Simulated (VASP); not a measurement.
# HfO2 with optB86b-vdW: from relaxation to properties, part 3 of 6

Wanted: the relaxed cell of HfO2 and its properties. The start is a computed cell from the Materials Project.

VASP 6.6.1; optB86b-vdW; plane waves and PAW (Hf_pv, O).

So far, gap on the k-mesh (eV): step 2 (relaxing cell and atoms (optB86b-vdW)) 4.40.

## (4) Band structure (optB86b-vdW)

Levels along the symmetry lines show where the bands peak and cross; KPOINTS_OPT computes them in the converged potential.

Input file INCAR:

```
SYSTEM = HfO2
PREC = Accurate
ENCUT = 520
EDIFF = 1E-06
NELM = 100
ISMEAR = 0
SIGMA = 0.05
LREAL = .FALSE.
ALGO = Normal
GGA = MK
AGGAC = 0
LUSE_VDW = .TRUE.
PARAM1 = 0.1234
PARAM2 = 1
LASPH = .TRUE.
NBANDS = 72
LORBIT = 11
LWAVE = .FALSE.
LCHARG = .FALSE.
KPAR = 8
```

Input file POSCAR:

```
HfO2
1.0
    5.2344357016      0.0000000000      0.0000000000
    0.0000000000      5.0200378379      0.0000000000
    0.0000000000      0.0000000000      5.0461354710
Hf O
4 8
Direct
    0.0333159169      0.2678275176      0.2424384740
    0.4666840831      0.2678275176      0.7424384740
    0.5333159169      0.7321724824      0.2424384740
    0.9666840831      0.7321724824      0.7424384740
    0.3688506979      0.0728755055      0.3782331882
    0.1311493021      0.0728755055      0.8782331882
    0.7354006464      0.4586941776      0.4923283378
    0.7645993536      0.4586941776      0.9923283378
    0.2645993536      0.5413058224      0.9923283378
    0.2354006464      0.5413058224      0.4923283378
    0.8688506979      0.9271244945      0.3782331882
    0.6311493021      0.9271244945      0.8782331882
```

Input file KPOINTS:

```
Automatic mesh
0
Gamma
5 5 5
0 0 0
```

Input file KPOINTS_OPT:

```
Line mode
12
Line-mode
Reciprocal
  0.00000000   0.00000000   0.00000000 GAMMA
  0.00000000   0.50000000   0.00000000 X

  0.00000000   0.50000000   0.00000000 X
  0.00000000   0.50000000   0.50000000 S

  0.00000000   0.50000000   0.50000000 S
  0.00000000   0.00000000   0.50000000 Y

  0.00000000   0.00000000   0.50000000 Y
  0.00000000   0.00000000   0.00000000 GAMMA

  0.00000000   0.00000000   0.00000000 GAMMA
  0.50000000   0.00000000   0.00000000 Z

  0.50000000   0.00000000   0.00000000 Z
  0.50000000   0.50000000   0.00000000 U

  0.50000000   0.50000000   0.00000000 U
  0.50000000   0.50000000   0.50000000 R

  0.50000000   0.50000000   0.50000000 R
  0.50000000   0.00000000   0.50000000 T

  0.50000000   0.00000000   0.50000000 T
  0.50000000   0.00000000   0.00000000 Z

  0.00000000   0.00000000   0.50000000 Y
  0.50000000   0.00000000   0.50000000 T

  0.50000000   0.50000000   0.00000000 U
  0.00000000   0.50000000   0.00000000 X

  0.00000000   0.50000000   0.50000000 S
  0.50000000   0.50000000   0.50000000 R
```

Potentials, in the order of the species: Hf_pv and O (PBE family, release 64).

On the command line:

```
$ mpirun -np 8 vasp_std
```

Log:

```text
[banner, memory and clock lines left out]
running    8 mpi-ranks, on    1 nodes
 distrk:  each k-point on    1 cores,    8 groups
 distr:  one band on    1 cores,    1 groups

 POSCAR found type information on POSCAR HfO
 POSCAR found :  2 types and      12 ions
 [... a notice as in an earlier step ...]

 [... a notice as in an earlier step ...]

 [... a notice as in an earlier step ...]

 LDA part: xc-table for (Slater+PW92), standard interpolation
 POSCAR, INCAR and KPOINTS ok, starting setup
 FFT: planning ... GRIDC
 FFT: planning ... GRID_SOFT
 FFT: planning ... GRID
 WAVECAR not read
 entering main loop
       N       E                     dE             d eps       ncg     rms          rms(c)
DAV:   1     0.526284899012E+03    0.52628E+03   -0.48196E+04  3888   0.123E+03
DAV:   2    -0.898539459935E+02   -0.61614E+03   -0.58664E+03  4528   0.344E+02
DAV:   3    -0.122687078512E+03   -0.32833E+02   -0.32591E+02  4736   0.694E+01
DAV:   4    -0.122989512731E+03   -0.30243E+00   -0.30224E+00  4496   0.704E+00
DAV:   5    -0.122993278343E+03   -0.37656E-02   -0.37654E-02  4768   0.733E-01    0.106E+02
DAV:   6    -0.101562089749E+03    0.21431E+02   -0.55042E+01  4064   0.324E+01    0.840E+01
DAV:   7    -0.101259989736E+03    0.30210E+00   -0.44370E+00  4544   0.822E+00    0.527E+01
DAV:   8    -0.101274071460E+03   -0.14082E-01   -0.68479E-01  4384   0.402E+00    0.200E+01
DAV:   9    -0.101184507612E+03    0.89564E-01   -0.26561E-01  4200   0.220E+00    0.745E+00
DAV:  10    -0.101183294641E+03    0.12130E-02   -0.92903E-03  4768   0.433E-01    0.188E+00
DAV:  11    -0.101183493952E+03   -0.19931E-03   -0.94105E-04  4616   0.128E-01    0.419E-01
DAV:  12    -0.101183549827E+03   -0.55875E-04   -0.43510E-05  4528   0.295E-02    0.155E-01
DAV:  13    -0.101183554230E+03   -0.44034E-05   -0.91499E-06  4584   0.154E-02    0.122E-02
DAV:  14    -0.101183554396E+03   -0.16535E-06   -0.10696E-06  2792   0.454E-03
   1 F= -.10118355E+03 E0= -.10118355E+03  d E =-.160130E-22
 Start KPOINTS_OPT (optional k-point list driver)
k-point batch [1-27\144]
       N       E                     dE             ncg
DAV:   1    -0.450526753495E+04   -0.46080E+05     3888
DAV:   2    -0.203211536677E+05   -0.15816E+05     4424
DAV:   3    -0.212499140689E+05   -0.92876E+03     4704
DAV:   4    -0.212618654968E+05   -0.11951E+02     4696
DAV:   5    -0.212621011733E+05   -0.23568E+00     4992
DAV:   6    -0.212621078431E+05   -0.66698E-02     4872
DAV:   7    -0.212621080313E+05   -0.18821E-03     4944
DAV:   8    -0.212621080396E+05   -0.82651E-05     3856
DAV:   9    -0.212621080400E+05   -0.38542E-06     3008
[...]
k-point batch [136-144\144]
       N       E                     dE             ncg
DAV:   1     0.367877367010E+05   -0.24356E+05     1296
DAV:   2     0.315271949041E+05   -0.52605E+04     1488
DAV:   3     0.312207686369E+05   -0.30643E+03     1584
DAV:   4     0.312169403437E+05   -0.38283E+01     1496
DAV:   5     0.312168677829E+05   -0.72561E-01     1704
DAV:   6     0.312168656463E+05   -0.21366E-02     1520
DAV:   7     0.312168655735E+05   -0.72830E-04     1664
DAV:   8     0.312168655703E+05   -0.32450E-05     1192
DAV:   9     0.312168655701E+05   -0.15814E-06     1088
```

Elapsed: 2.1 min, on 8 MPI ranks of Intel Xeon 6975P-C (Granite Rapids), shared host; peak memory 5.6 GiB.

Parts of OUTCAR (step 4):

```text
 Found     27 irreducible k-points:

   k-points           NKPTS =     27   k-points in BZ     NKDIM =     27   number of bands    NBANDS=     72

   NELECT =      88.0000    total number of electrons

 E-fermi :   3.7566

 k-point     1 :       0.0000    0.0000    0.0000
  band No.  band energies     occupation
    ...
     40       2.4738      2.00000
     41       2.7239      2.00000
     42       3.2230      2.00000
     43       3.3343      2.00000
     44       3.4246      2.00000
     45       8.3168      0.00000
     46       8.5687      0.00000
     47       8.6519      0.00000
     48       9.0930      0.00000
     49       9.2124      0.00000
    ...

 k-point     2 :       0.2000    0.0000    0.0000
  band No.  band energies     occupation
    ...
     40       2.6076      2.00000
     41       2.7829      2.00000
     42       2.9656      2.00000
     43       3.1612      2.00000
     44       3.2342      2.00000
     45       8.3814      0.00000
     46       8.5759      0.00000
     47       8.7499      0.00000
     48       9.0546      0.00000
     49       9.2040      0.00000
    ...

Total vdW correction in eV:     14.6167335

  Total        0.0339417      0.0800615      0.0206324      0.0000000      0.0000000      0.0000000
  in kB        0.4101176      0.9673835      0.2493012      0.0000000      0.0000000      0.0000000
  external PRESSURE =       0.5422674 kB  Pullay stress =       0.0000000 kB

 POSITION                                       TOTAL-FORCE (eV/Angst)
 -----------------------------------------------------------------------------------
      0.17439      1.34450      1.22338        -0.002573      0.004908      0.002149
      2.44283      1.34450      3.74645         0.002573      0.004908      0.002149
      2.79161      3.67553      1.22338        -0.002573     -0.004908      0.002149
      5.06005      3.67553      3.74645         0.002573     -0.004908      0.002149
      1.93073      0.36584      1.90862         0.003070     -0.000989     -0.005127
      0.68649      0.36584      4.43168        -0.003070     -0.000989     -0.005127
      3.84941      2.30266      2.48436        -0.005067     -0.001442      0.002978
      4.00225      2.30266      5.00742         0.005067     -0.001442      0.002978
      1.38503      2.71738      5.00742         0.005067      0.001442      0.002978
      1.23219      2.71738      2.48436        -0.005067      0.001442      0.002978
      4.54794      4.65420      1.90862         0.003070      0.000989     -0.005127
      3.30371      4.65420      4.43168        -0.003070      0.000989     -0.005127
 -----------------------------------------------------------------------------------
    total drift:                               -0.000000      0.000000     -0.001757

  FREE ENERGIE OF THE ION-ELECTRON SYSTEM (eV)
  ---------------------------------------------------
  free  energy   TOTEN  =      -101.1835543957 eV

  energy  without entropy=     -101.1835543957  energy(sigma->0) =     -101.18355440

Total vdW correction in eV:     14.6166505

[... 9 parts as in an earlier step ...]

[... 5 further parts left out ...]
```

Spin-orbit coupling is off here; with elements this heavy it splits and shifts levels by tenths of an eV or more.

Numbers from this step:

```
bands                             : 72
Fermi energy                      : 3.757 eV
pressure                          : 0.05423 GPa
least gap on mesh and path        : 4.397 eV
least direct gap on mesh and path : 4.574 eV
least direct gap at k             : 0.09091, 0.5, 0
```

Electronic bands along the path, in eV, zero at the valence-band top; v1 is the highest filled band, c1 the lowest empty one:

| point | v4 | v3 | v2 | v1 | c1 | c2 | c3 | c4 |
| --- | --- | --- | --- | --- | --- | --- | --- | --- |
| Γ | -0.70 | -0.20 | -0.09 | 0.00 | 4.89 | 5.14 | 5.23 | 5.67 |
| 0.55 of the way | -0.75 | -0.53 | -0.21 | -0.09 | 4.71 | 5.01 | 5.18 | 5.34 |
| X | -0.81 | -0.40 | -0.19 | -0.12 | 4.47 | 4.83 | 4.91 | 5.55 |
| 0.45 of the way | -0.82 | -0.71 | -0.27 | -0.18 | 4.62 | 4.72 | 4.81 | 5.32 |
| S | -1.02 | -1.02 | -0.37 | -0.37 | 4.50 | 4.50 | 4.89 | 4.89 |
| 0.55 of the way | -0.63 | -0.63 | -0.27 | -0.27 | 4.52 | 4.52 | 5.14 | 5.14 |
| Y | -0.35 | -0.35 | -0.27 | -0.27 | 4.60 | 4.60 | 5.26 | 5.26 |
| 0.55 of the way | -0.84 | -0.27 | -0.17 | -0.12 | 4.73 | 5.12 | 5.15 | 5.59 |
| Γ | -0.70 | -0.20 | -0.09 | 0.00 | 4.89 | 5.14 | 5.23 | 5.67 |
| 0.55 of the way | -0.63 | -0.57 | -0.32 | -0.31 | 5.00 | 5.16 | 5.39 | 5.61 |
| Z | -0.69 | -0.69 | -0.40 | -0.40 | 5.14 | 5.14 | 5.55 | 5.55 |
| 0.55 of the way | -0.61 | -0.61 | -0.48 | -0.48 | 4.80 | 4.80 | 5.31 | 5.31 |
| U | -0.64 | -0.64 | -0.47 | -0.47 | 4.64 | 4.64 | 5.09 | 5.09 |
| 0.45 of the way | -0.95 | -0.95 | -0.56 | -0.56 | 4.54 | 4.54 | 5.19 | 5.19 |
| R | -0.84 | -0.84 | -0.84 | -0.84 | 4.64 | 4.64 | 4.64 | 4.64 |
| 0.45 of the way | -0.88 | -0.88 | -0.56 | -0.56 | 4.69 | 4.69 | 5.09 | 5.09 |
| T | -0.70 | -0.70 | -0.70 | -0.70 | 5.14 | 5.14 | 5.14 | 5.14 |
| 0.45 of the way | -0.82 | -0.82 | -0.49 | -0.49 | 5.04 | 5.04 | 5.47 | 5.47 |
| Z | -0.69 | -0.69 | -0.40 | -0.40 | 5.14 | 5.14 | 5.55 | 5.55 |
| jump to Y | -0.35 | -0.35 | -0.27 | -0.27 | 4.60 | 4.60 | 5.26 | 5.26 |
| 0.45 of the way | -0.44 | -0.44 | -0.44 | -0.44 | 4.73 | 4.73 | 5.38 | 5.38 |
| T | -0.70 | -0.70 | -0.70 | -0.70 | 5.14 | 5.14 | 5.14 | 5.14 |
| jump to U | -0.64 | -0.64 | -0.47 | -0.47 | 4.64 | 4.64 | 5.09 | 5.09 |
| 0.45 of the way | -0.77 | -0.71 | -0.41 | -0.23 | 4.53 | 4.78 | 4.88 | 5.36 |
| X | -0.81 | -0.40 | -0.19 | -0.12 | 4.47 | 4.83 | 4.91 | 5.55 |
| jump to S | -1.02 | -1.02 | -0.37 | -0.37 | 4.50 | 4.50 | 4.89 | 4.89 |

Of the projections kept (Hf, O), the largest for each band there; the rest of the weight can lie on other orbitals:

| point | v4 | v3 | v2 | v1 | c1 | c2 | c3 | c4 |
| --- | --- | --- | --- | --- | --- | --- | --- | --- |
| Γ | O 0.85 | O 0.95 | O 0.94 | O 0.97 | Hf 0.89 | Hf 0.98 | Hf 0.91 | Hf 0.89 |
| X | O 0.89 | O 0.89 | O 0.98 | O 0.92 | Hf 0.98 | Hf 0.88 | Hf 0.90 | Hf 0.85 |
| S | O 0.84 | O 0.84 | O 0.92 | O 0.92 | Hf 0.86 | Hf 0.86 | Hf 0.88 | Hf 0.88 |
| Y | O 0.91 | O 0.91 | O 0.93 | O 0.93 | Hf 0.88 | Hf 0.88 | Hf 0.94 | Hf 0.94 |
| Γ | O 0.85 | O 0.95 | O 0.94 | O 0.97 | Hf 0.89 | Hf 0.98 | Hf 0.91 | Hf 0.89 |
| Z | O 0.86 | O 0.86 | O 0.93 | O 0.93 | Hf 0.91 | Hf 0.91 | Hf 0.83 | Hf 0.83 |

The path finds the gap of the mesh within 0.02 eV, so the mesh comes close to both band edges.

## (5) Density of states (optB86b-vdW)

A density of states needs more k-points than a total energy; ISMEAR = -5 takes tetrahedra, and LORBIT projects the states on the PAW spheres. The mesh is finer than in the run before.

Changes to INCAR since step 4:

```diff
@@ -5,3 +5,3 @@
 NELM = 100
-ISMEAR = 0
+ISMEAR = -5
 SIGMA = 0.05
@@ -20 +20,2 @@
 KPAR = 8
+NEDOS = 2001
```

POSCAR is that of step 4.

Input file KPOINTS:

```
Automatic mesh
0
Gamma
7 7 7
0 0 0
```

On the command line:

```
$ mpirun -np 8 vasp_std
```

Log:

```text
[... set-up lines as in an earlier step ...]
 entering main loop
       N       E                     dE             d eps       ncg     rms          rms(c)
DAV:   1     0.527498706242E+03    0.52750E+03   -0.48106E+04  9216   0.123E+03
DAV:   2    -0.894795203692E+02   -0.61698E+03   -0.58720E+03 10648   0.344E+02
DAV:   3    -0.122683219528E+03   -0.33204E+02   -0.32960E+02 11152   0.697E+01
DAV:   4    -0.122989526185E+03   -0.30631E+00   -0.30611E+00 10624   0.709E+00
DAV:   5    -0.122993251777E+03   -0.37256E-02   -0.37254E-02 11168   0.729E-01    0.106E+02
DAV:   6    -0.101557715508E+03    0.21436E+02   -0.55043E+01  9776   0.324E+01    0.839E+01
DAV:   7    -0.101259514790E+03    0.29820E+00   -0.44641E+00 10728   0.823E+00    0.527E+01
DAV:   8    -0.101274549025E+03   -0.15034E-01   -0.68398E-01 10408   0.402E+00    0.201E+01
DAV:   9    -0.101184542149E+03    0.90007E-01   -0.26849E-01  9976   0.221E+00    0.747E+00
DAV:  10    -0.101183272165E+03    0.12700E-02   -0.91610E-03 11272   0.431E-01    0.198E+00
DAV:  11    -0.101183478047E+03   -0.20588E-03   -0.96955E-04 11016   0.130E-01    0.421E-01
DAV:  12    -0.101183533042E+03   -0.54995E-04   -0.42578E-05 10856   0.292E-02    0.146E-01
DAV:  13    -0.101183537108E+03   -0.40655E-05   -0.87687E-06 10800   0.153E-02    0.112E-02
DAV:  14    -0.101183537303E+03   -0.19522E-06   -0.11282E-06  6584   0.457E-03
   1 F= -.10118354E+03 E0= -.10118354E+03  d E =0.000000E+00
```

Elapsed: 85 s, on 8 MPI ranks; peak memory 7.1 GiB.

From OUTCAR (step 5):

```text
   k-points           NKPTS =     64   k-points in BZ     NKDIM =     64   number of bands    NBANDS=     72

   NELECT =      88.0000    total number of electrons

 E-fermi :   3.4271

 k-point     2 :       0.1429    0.0000    0.0000
  band No.  band energies     occupation
    ...
     40       2.5538      2.00000
     41       2.7503      2.00000
     42       3.1182      2.00000
     43       3.1898      2.00000
     44       3.3219      2.00000
     45       8.3511      0.00000
     46       8.5713      0.00000
     47       8.7049      0.00000
     48       9.0713      0.00000
     49       9.2370      0.00000
    ...

Total vdW correction in eV:     14.6167332

  Total        0.0344137      0.0798699      0.0205027      0.0000000      0.0000000      0.0000000
  in kB        0.4158206      0.9650675      0.2477345      0.0000000      0.0000000      0.0000000
  external PRESSURE =       0.5428742 kB  Pullay stress =       0.0000000 kB

 POSITION                                       TOTAL-FORCE (eV/Angst)
 -----------------------------------------------------------------------------------
      0.17439      1.34450      1.22338        -0.002565      0.004891      0.002156
      2.44283      1.34450      3.74645         0.002565      0.004891      0.002156
      2.79161      3.67553      1.22338        -0.002565     -0.004891      0.002156
      5.06005      3.67553      3.74645         0.002565     -0.004891      0.002156
      1.93073      0.36584      1.90862         0.003066     -0.000991     -0.005127
      0.68649      0.36584      4.43168        -0.003066     -0.000991     -0.005127
      3.84941      2.30266      2.48436        -0.005066     -0.001442      0.002971
      4.00225      2.30266      5.00742         0.005066     -0.001442      0.002971
      1.38503      2.71738      5.00742         0.005066      0.001442      0.002971
      1.23219      2.71738      2.48436        -0.005066      0.001442      0.002971
      4.54794      4.65420      1.90862         0.003066      0.000991     -0.005127
      3.30371      4.65420      4.43168        -0.003066      0.000991     -0.005127
 -----------------------------------------------------------------------------------
    total drift:                               -0.000000      0.000000     -0.001757

  FREE ENERGIE OF THE ION-ELECTRON SYSTEM (eV)
  ---------------------------------------------------
  free  energy   TOTEN  =      -101.1835373029 eV

  energy  without entropy=     -101.1835373029  energy(sigma->0) =     -101.18353730

Total vdW correction in eV:     14.6166431

[... 10 parts as in an earlier step ...]

[... 6 further parts left out ...]
```

Numbers from this step:

```yaml
irreducible_k_points: 64
free_energy_toten: -101.1835 eV
fermi_energy: 3.427 eV
pressure: 0.05429 GPa
conduction_bottom_at_k: 0.2857, 0.4286, 0.2857
least_direct_gap_at_k: 0.1429, 0.4286, 0
gap_on_the_k_mesh: 4.395 eV
least_direct_gap_on_the_k_mesh: 4.621 eV
```

The density of states has structure finer than the step of the table below, so its rows give means over 0.5 eV, whole bins alone (the curve runs from -12.0 to 6.01 eV). Peaks (eV: height): total -4.37: 13.4, -2.26: 12.9, -1.58: 13.6, -0.72: 13.0; O p -2.26: 7.76, -1.58: 8.84, -0.72: 9.07, -0.43: 8.26; Hf d -4.37: 2.37, -3.60: 1.77, 5.24: 6.12; Hf p -3.60: 0.727, -2.26: 0.780, -1.87: 0.707, -1.58: 0.919; Hf s -5.14: 0.422, -4.08: 0.350, -3.60: 0.342, -2.83: 0.307.

States under -12.0 eV and over 6.0 eV are left out. The density of states by energy, zero at the valence-band top; means over each step; values in states/eV/cell:

| energy (eV) | total | O p | Hf d | Hf p | Hf s | O s |
| --- | --- | --- | --- | --- | --- | --- |
| -6.0 | 0 | 0 | 0 | 0 | 0 | 0 |
| -5.5 | 1.42 | 0.642 | 0.165 | 0.0324 | 0.126 | 0.00546 |
| -5.0 | 5.65 | 2.65 | 0.749 | 0.173 | 0.398 | 0.0303 |
| -4.5 | 10.3 | 5.01 | 1.77 | 0.451 | 0.336 | 0.0473 |
| -4.0 | 9.06 | 4.58 | 1.49 | 0.473 | 0.245 | 0.0491 |
| -3.5 | 8.86 | 4.70 | 1.25 | 0.551 | 0.238 | 0.0562 |
| -3.0 | 8.59 | 4.80 | 1.04 | 0.506 | 0.235 | 0.0724 |
| -2.5 | 8.21 | 4.83 | 0.937 | 0.467 | 0.135 | 0.0591 |
| -2.0 | 10.4 | 6.49 | 1.13 | 0.619 | 0.0940 | 0.0514 |
| -1.5 | 11.6 | 7.57 | 0.978 | 0.761 | 0.0875 | 0.0432 |
| -1.0 | 9.62 | 6.59 | 0.587 | 0.549 | 0.0594 | 0.0295 |
| -0.5 | 10.9 | 7.73 | 0.408 | 0.403 | 0.0291 | 0.0236 |
| 0.0 | 1.58 | 1.15 | 0.0302 | 0.0361 | 0.00480 | 0.00257 |
| 0.5 | 0 | 0 | 0 | 0 | 0 | 0 |
| 1.0 | 0 | 0 | 0 | 0 | 0 | 0 |
| 1.5 | 0 | 0 | 0 | 0 | 0 | 0 |
| 2.0 | 0 | 0 | 0 | 0 | 0 | 0 |
| 2.5 | 0 | 0 | 0 | 0 | 0 | 0 |
| 3.0 | 0 | 0 | 0 | 0 | 0 | 0 |
| 3.5 | 0 | 0 | 0 | 0 | 0 | 0 |
| 4.0 | 0 | 0 | 0 | 0 | 0 | 0 |
| 4.5 | 4.04 | 0.330 | 2.66 | 0.0806 | 0.0228 | 0.0237 |
| 5.0 | 8.02 | 0.684 | 5.42 | 0.163 | 0.0537 | 0.0479 |
| 5.5 | 7.20 | 0.679 | 4.95 | 0.163 | 0.0457 | 0.0497 |

The gap on this mesh is 4.39 eV. In the top eV of the valence band the largest shares in the PAW spheres are O p 71 %; in the lowest eV of the conduction band, Hf d 67 % and O p 8 %. The rest lies in smaller channels or between the spheres.

[end of part 3 of 6]

[Lines on the potential files, build, host, timing and source positions are cut from VASP's logs without a mark.]

[Logs are printed without paths, hosts, clocks, repeated set-up lines and the standing remarks that a program may print on its own settings, such as how far it seeks lower states.]

[Hosts, paths, dates, database ids (printed as entryN), source tags and the programs' standing remarks are cut or masked in the printed files.]

[A measured line is paired with the nearest computed mode of its activity, which favours agreement.]

[In band tables of VASP the shares of atoms and orbitals are scaled to a sum of 1 inside the atoms' spheres.]
